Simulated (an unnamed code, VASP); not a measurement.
# La3In in two plane-wave programs, part 2 of 2

Wanted: the spread between two codes on one cell, functional and k mesh.  The cell comes out of the VASP series on this material, whose earlier steps may have relaxed, scaled or displaced it; both programs get it as it stands.

VASP 6.6.1 and the unnamed code.

So far: The starting structure; VASP: relaxation of cell and atoms, PBEsol, spin-orbit coupling.

## 3. The unnamed code: relaxation of cell and atoms, PBEsol, spin-orbit coupling

Level of this step: the unnamed code beside VASP: Kohn-Sham DFT, plane waves, PBEsol, spin-orbit coupling (unnamed code).

The unnamed code runs on its fully relativistic PAW (standard-fr) files.

The same cell, functional, mesh and smearing now go to the unnamed code, which takes its cutoff from its data sets.

input.yaml

```yaml
crystal:
  lattice:
    - [4.9604490444, 0.0, 0.0]
    - [0.0, 4.9604490444, 0.0]
    - [0.0, 0.0, 4.9604490444]
  atoms:
    - { symbol: La, position: [0.5, 0.5, 0.0] }
    - { symbol: La, position: [0.5, 0.0, 0.5] }
    - { symbol: La, position: [0.0, 0.5, 0.5] }
    - { symbol: In, position: [0.0, 0.0, 0.0] }
hamiltonian:
  xc: pbesol
  pseudopotentials: { kind: paw_fr }
magnetization:
  noncollinear: true
  spin_orbit: true
kpoints:
  mp_grid: { grid: [6, 6, 6] }
scf:
  occupations: { method: methfessel_paxton, width: 0.15 }
relax:
  f_tol: 0.01
  max_steps: 60
  cell: { stress_tol: 0.05 }
output:
  forces: true
  stress: true
  write_density: true
  write_potential: true
  elf: true
  volumetric_format: npy
```

Launch:

```console
$ dft run input.yaml --threads 4 --pin off --max-ram 9216MiB --backend cpu --events-out ev --progress --plain --runs-dir out
```

Numbers of over 12 decimals in the logs are rounded to 6 here.

Output:

```text
Engine: dft, aarch64-unknown-linux-gnu
Pseudopotentials: kind: paw_fr
Pseudopotential: La, paw_fr, valence charge 11, recommended cutoff 420 eV (normal), La.paw#standard-fr
Pseudopotential: In, paw_fr, valence charge 13, recommended cutoff 420 eV (normal), In.paw#standard-fr
Functional definition: PBEsol
  exchange = pbesol_x
  correlation = pbesol_c
non-collinear run that drives no moment, with spin-orbit: no starting moment large enough to seed its density (crystal.atoms[].spin), no starting occupations that ask for one, no magnetisation constraint and no magnetic field, so the semilocal B_xc is pinned to zero
Crystal: 4 atoms, lattice volume = 122.057 Å³
Basis set: ecut = 420 eV, 2373 PW (Γ), exchange–correlation on 72×72×72 points (8 copies of the dense FFT grid, shifted against one another)
Bands: 56, of which v1, the nominal top of the filled ones, is band 46 counted from 1 (45 counted from 0)
Symmetry: 48 space group operations + 48 with time reversal
Magnetic group: BNS 221.93 (UNI 1595), of the structure as read, at distance tolerance 5.0e-5 Å
k-points: 20 of 216
Projection manifold: j_resolved (fully-relativistic pseudo-atomic orbitals)
Non-local potential: La, projectors of the file, l = 0: 3, l = 1: 4, l = 2: 4, l = 3: 6
Non-local potential: In, projectors of the file, l = 0: 2, l = 1: 4, l = 2: 4, l = 3: 4
PAW form: soft (Blöchl's): semilocal exchange-correlation on the pseudo side does not see the compensation charge
PAW frozen core: La, regenerated for the run's functional, and the local potential with it (the file was generated under x = pbe(κ = 0.804, μ = 0.219515), c = pbe(β = 0.066725))
PAW frozen core: In, regenerated for the run's functional, and the local potential with it (the file was generated under x = pbe(κ = 0.804, μ = 0.219515), c = pbe(β = 0.066725))
PAW one-centre angular grid: La, 590 points (default); XC on 64 Gauss nodes
PAW one-centre angular grid: In, 590 points (default); XC on 64 Gauss nodes
Initial density: superposition of atomic densities (chi_scale 0.1, normalization cell, long waves kept (reshape's long-wave potential 0.00 eV rms))
Initial wavefunctions: pseudopotential atomic-orbital guess
Functional: x = pbesol(κ = 0.804, μ = 0.123457), c = pbesol(β = 0.046)
SCF iter   1: F=—  HF=-24030.303032 eV  |F-HF|=—  |Δ(HF+E_count)|=         —  Δρ=4.66e-2  dr2=7.77e0  dr2_m=0.00e0 (ungated)  ethr=3.10e-3  |M|=0.00e0 ∫|m|=0.00e0 μB  |m|>n=0.0e0 m-floor=0.0e0 τ_xc=0.0e0  β_m=0.30  ⟨swp⟩=4.6  Hψ=3226  notcnv=0
preconditioner: auto → Kerker (q_TF=auto, 2.319 Å⁻¹)  [metal: Δε(μ)=0.023 eV  Ē_g=11.079 eV  σ=0.150 eV  W_gap=0.13  n_scr=26 (ndim 8)  ℏωp=21.3 eV  f_vac=0.000  D(μ)=7.66/eV (n_scr^D=80)]
spin=Noncollinear: Kerker preconditioning applied to the charge; magnetization (m_x, m_y, m_z) channels mix plain (no charge-response kernel on spin).
SCF iter   2: F=—  HF=-24029.118431 eV  |F-HF|=—  |Δ(HF+E_count)|=    1.18e0  S|Δr|=    0.00e0  Δρ=3.04e-2  dr2=3.68e0  dr2_m=0.00e0 (ungated)  ethr=3.10e-3  |M|=0.00e0 ∫|m|=0.00e0 μB  |m|>n=0.0e0 m-floor=0.0e0 τ_xc=0.0e0  β_m=0.57  ⟨swp⟩=2.8  Hψ=995  notcnv=0  defer=30
SCF iter   3: F=—  HF=-24028.105988 eV  |F-HF|=—  |Δ(HF+E_count)|=    1.01e0  S|Δr|=    0.00e0  Δρ=7.30e-3  dr2=1.87e-1  dr2_m=0.00e0 (ungated)  ethr=3.10e-3  |M|=0.00e0 ∫|m|=0.00e0 μB  |m|>n=0.0e0 m-floor=0.0e0 τ_xc=0.0e0  β_m=0.69  ⟨swp⟩=3.5  Hψ=936  notcnv=0  defer=36
SCF iter   4: F=—  HF=-24028.051643 eV  |F-HF|=—  |Δ(HF+E_count)|=   5.43e-2  S|Δr|=    0.00e0  Δρ=1.64e-3  dr2=3.71e-3  dr2_m=0.00e0 (ungated)  ethr=4.07e-4  |M|=0.00e0 ∫|m|=0.00e0 μB  |m|>n=0.0e0 m-floor=0.0e0 τ_xc=0.0e0  β_m=0.84  ⟨swp⟩=2.6  Hψ=897  notcnv=0  defer=28
SCF iter   5: F=—  HF=-24028.051003 eV  |F-HF|=—  |Δ(HF+E_count)|=   6.40e-4  S|Δr|=    0.00e0  Δρ=4.52e-4  dr2=3.35e-4  dr2_m=0.00e0 (ungated)  ethr=8.06e-6  |M|=0.00e0 ∫|m|=0.00e0 μB  |m|>n=0.0e0 m-floor=0.0e0 τ_xc=0.0e0  β_m=0.92  ⟨swp⟩=2.0  Hψ=685  notcnv=0  defer=28
SCF iter   6: F=—  HF=-24028.050921 eV  |F-HF|=—  |Δ(HF+E_count)|=   8.15e-5  S|Δr|=    0.00e0  Δρ=8.32e-5  dr2=1.40e-5  dr2_m=0.00e0 (ungated)  ethr=7.28e-7  |M|=0.00e0 ∫|m|=0.00e0 μB  |m|>n=0.0e0 m-floor=0.0e0 τ_xc=0.0e0  β_m=0.96  ⟨swp⟩=2.5  Hψ=816  notcnv=0  defer=28
SCF iter   7: F=—  HF=-24028.050966 eV  |F-HF|=—  |Δ(HF+E_count)|=   4.54e-5  S|Δr|=    0.00e0  Δρ=2.04e-5  dr2=6.88e-7  dr2_m=0.00e0 (ungated)  ethr=3.05e-8  |M|=0.00e0 ∫|m|=0.00e0 μB  |m|>n=0.0e0 m-floor=0.0e0 τ_xc=0.0e0  β_m=0.94  ⟨swp⟩=2.1  Hψ=981  notcnv=0  defer=28
SCF iter   8: F=-24028.050966 eV  HF=-24028.050966 eV  |F-HF|=2.39e-9  |Δ(HF+E_count)|=   1.52e-7  S|Δr|=    0.00e0  Δρ=3.45e-6  dr2=1.66e-8  dr2_m=0.00e0 (ungated)  ethr=2.17e-10  |M|=0.00e0 ∫|m|=0.00e0 μB  |m|>n=0.0e0 m-floor=0.0e0 τ_xc=0.0e0  ⟨swp⟩=9.1  Hψ=4032  notcnv=0
SCF 1 converged in 8 iterations: F = -24028.050966 eV  dr2 = 1.66e-8
  greatest PAW one-centre occupation: 0.979 electrons in one spin orbital (limit 2), on the In atom at site 3 (counted from 0), in its partial waves of l = 2
relax step   1: F+E_penalty+E_count = -24028.05096633 eV  Δ(F+E_penalty+E_count) = +0.000e0 eV  max|allowed force component| = 8.242e-30 eV/Å  Δτ_max = 0.0000 Å  P = +0.054 GPa  Ω = 122.057 Å³  (8 SCF iters, dr2 threshold 1.00e-7 eV, accepted)
[...]
relax step   2: F+E_penalty+E_count = -24028.05097940 eV  Δ(F+E_penalty+E_count) = -1.307e-5 eV  max|allowed force component| = 2.630e-30 eV/Å  Δτ_max = 0.0000 Å  P = -0.010 GPa  Ω = 122.232 Å³  energy of the carried Pulay correction = -1.068e-5 eV  (5 SCF iters, dr2 threshold 7.23e-9 eV, accepted)
[...]
relax step   3: F+E_penalty+E_count = -24028.05099709 eV  Δ(F+E_penalty+E_count) = -1.769e-5 eV  max|allowed force component| = 7.757e-30 eV/Å  Δτ_max = 0.0000 Å  P = -0.010 GPa  Ω = 122.232 Å³  stress off target by 1.04e-2 GPa  SCF on the basis re-selected at this cell (its energy is not comparable with the rows above)  (4 SCF iters)
basis re-selected at this cell: Δ(F+E_penalty+E_count) = -1.769e-5 eV, ΔP = -0.000 GPa vs the last step (what re-selecting the basis moved, of the pressure what is left beyond the Pulay correction that the steps carried, after the strain that the cell walked since its last selection, with what the two solves' SCF thresholds leave and, on support functions, any second-order correction that the steps lacked; it is no m [...]
SCF converged after 4 iterations
Stability not checked: this state was not tested for a lower state beside it, because cold or Methfessel-Paxton smearing, or corrected tetrahedra, fill the levels in a way that the test cannot read (fill_not_monotonic; see scf.lower_state_search)
Magnetization: |M| = 0.0000 μB,  M = (+0.0000, +0.0000, +0.0000) μB
Absolute magnetization: 0.0000 μB (∫|m|)
  site 0: m = (+0.0000, +0.0000, +0.0000) μB, |m| = 0.0000 μB  (R = 1.45 Å)
  site 1: m = (+0.0000, +0.0000, +0.0000) μB, |m| = 0.0000 μB  (R = 1.45 Å)
  site 2: m = (+0.0000, +0.0000, +0.0000) μB, |m| = 0.0000 μB  (R = 1.45 Å)
  site 3: m = (+0.0000, +0.0000, +0.0000) μB, |m| = 0.0000 μB  (R = 1.45 Å)
Free energy (F): -24028.050997 eV
Harris-Foulkes:  -24028.050997 eV  (|F-HF|=1.46e-11)
Internal energy: -24028.051306 eV  (E = F + TS)
E sigma→0 (E₀):  -24028.051074 eV
Entropy (-TS):   0.000309 eV (0.077 meV/atom)
Fermi energy:    12.148313 eV
--- Per-component energies (eV) ---
  E_band       = -86.057803
  E_kinetic    = 828.117463
  E_local      = -2006.428269  (includes V_loc(G=0)·N_el)
  E_nonlocal   = 655.537994
  E_hartree    = 738.712253
  E_xc         = -631.808635
  E_vxc        = -545.912981  (∫ρ·V_xc dr)
  E_paw        = -20084.476925  (= ΣΔE_a)
  E_vpaw       = -494.796435  (= ΣTr[D̂ρ^β])
  E_aug_tail   = 0.000025  (compensation charges beyond the density's cutoff)
  E_ewald      = -3528.455470
  E_core_change = 0.750258  (= ΣΔE_core)
  E_smearing   = 0.000309  (= −TS)
  E_closure    = -0.000000  (closes the sum)
  Σ components = -24028.050997   (vs F -24028.050997, Δ=0.00e0)
--- Forces (eV/Å), atoms counted from 1 ---
  atom   1  La     0.00000000    -0.00000000    -0.00000000
  atom   2  La     0.00000000     0.00000000     0.00000000
  atom   3  La     0.00000000     0.00000000    -0.00000000
  atom   4  In     0.00000000    -0.00000000     0.00000000
  max |Σ_I F_I| component: 2.79e-29 eV/Å
--- Stress (GPa, compression-positive) ---
       -0.010402      -0.000000       0.000000
       -0.000000      -0.010402       0.000000
        0.000000       0.000000      -0.010402
  P = ⅓ Tr σ = -0.0104 GPa (-0.104 kbar)
--- Band table (eV; the first three rows and the last of 20) ---
  k-point 0: bands = [... 42 lower, 11.2162, 11.2162, 11.2186, 11.2186, 11.2186, 11.2186, 12.8866, 12.8866, ... 6 higher]
  k-point 1: bands = [... 42 lower, 11.2942, 11.2942, 11.3388, 11.3388, 11.4831, 11.4831, 12.8316, 12.8316, ... 6 higher]
  k-point 2: bands = [... 42 lower, 11.4314, 11.4314, 11.4835, 11.4835, 12.2232, 12.2232, 13.0859, 13.0859, ... 6 higher]
  k-point 19: bands = [... 42 lower, 12.5281, 12.5281, 12.5336, 12.5336, 12.5336, 12.5336, 13.4727, 13.4727, ... 6 higher]
--- Relaxed structure (2 steps of the walk, 2 accepted, 1 SCFs on fresh bases) ---
  F+E_penalty+E_count = -24028.05099709 eV   max|allowed force component| = 7.757e-30 eV/Å   (the final SCF, on the basis selected at the relaxed cell)
  cell:  # Å, volume = 122.2323 Å³
    - [4.962822, 0, 0.0]
    - [0, 4.962822, 0]
    - [0.0, 0, 4.962822]
  atoms:
    - { symbol: La, position: [0.500000, 0.500000, 0] }
    - { symbol: La, position: [0.500000, 0, 0.500000] }
    - { symbol: La, position: [0, 0.500000, 0.500000] }
    - { symbol: In, position: [0, 0, 0] }
```

It took 47 s on 4 threads of Arm Neoverse N1, shared host; peak memory 1.1 GiB; 3 min of CPU time.

## 4. Side by side

Known differences besides the PAW data sets themselves: spin-orbit coupling enters by fully relativistic files in the unnamed code and inside the spheres in VASP; both relaxations stop at a tolerance, which leaves soft axes loose, and VASP keeps its plane-wave basis; the cutoff is 420 eV in the unnamed code and 450 eV in VASP; the unnamed code makes its cores anew for this functional, VASP keeps those of its PBE data sets; the unnamed code adds a Pulay correction to the stress that steers its cell, VASP none. Total energies have different zeros and are not compared.

The two programs side by side:

```
                                         quantity  unnamed   VASP  difference
                                      volume (Å³)  122.23  122.06     +0.14 %
edge a after relaxation, in the typed setting (Å)   4.963   4.960     +0.05 %
```

The walks stopped with -0.01 GPa left in the unnamed code and 0.01 GPa in VASP; each walk ends within a tolerance, so the volume difference is uncertain by about these residues over the bulk modulus, most in soft cells.

## 5. Results

```
difference in volume (relaxation of cell and atoms, PBEsol, spin-orbit coupling) : 0.14 %
```

What this shows: The difference in volume is 0.14 % (relaxation of cell and atoms, PBEsol, spin-orbit coupling), within the 1.2 % picked in this series as the mark of a large difference, as far as the stopping tolerances let one tell. 1 further run on this material is not shown. How closely two codes agree says nothing of how well the functional describes the real material.

[Lines on the potential files, build, host, timing and source positions are cut from VASP's logs without a mark.]

[Logs are printed without paths, hosts, clocks, repeated set-up lines and the standing remarks that a program may print on its own settings, such as how far it seeks lower states.]

[Hosts, paths, dates, database ids (printed as entryN), source tags and the programs' standing remarks are cut or masked in the printed files.]
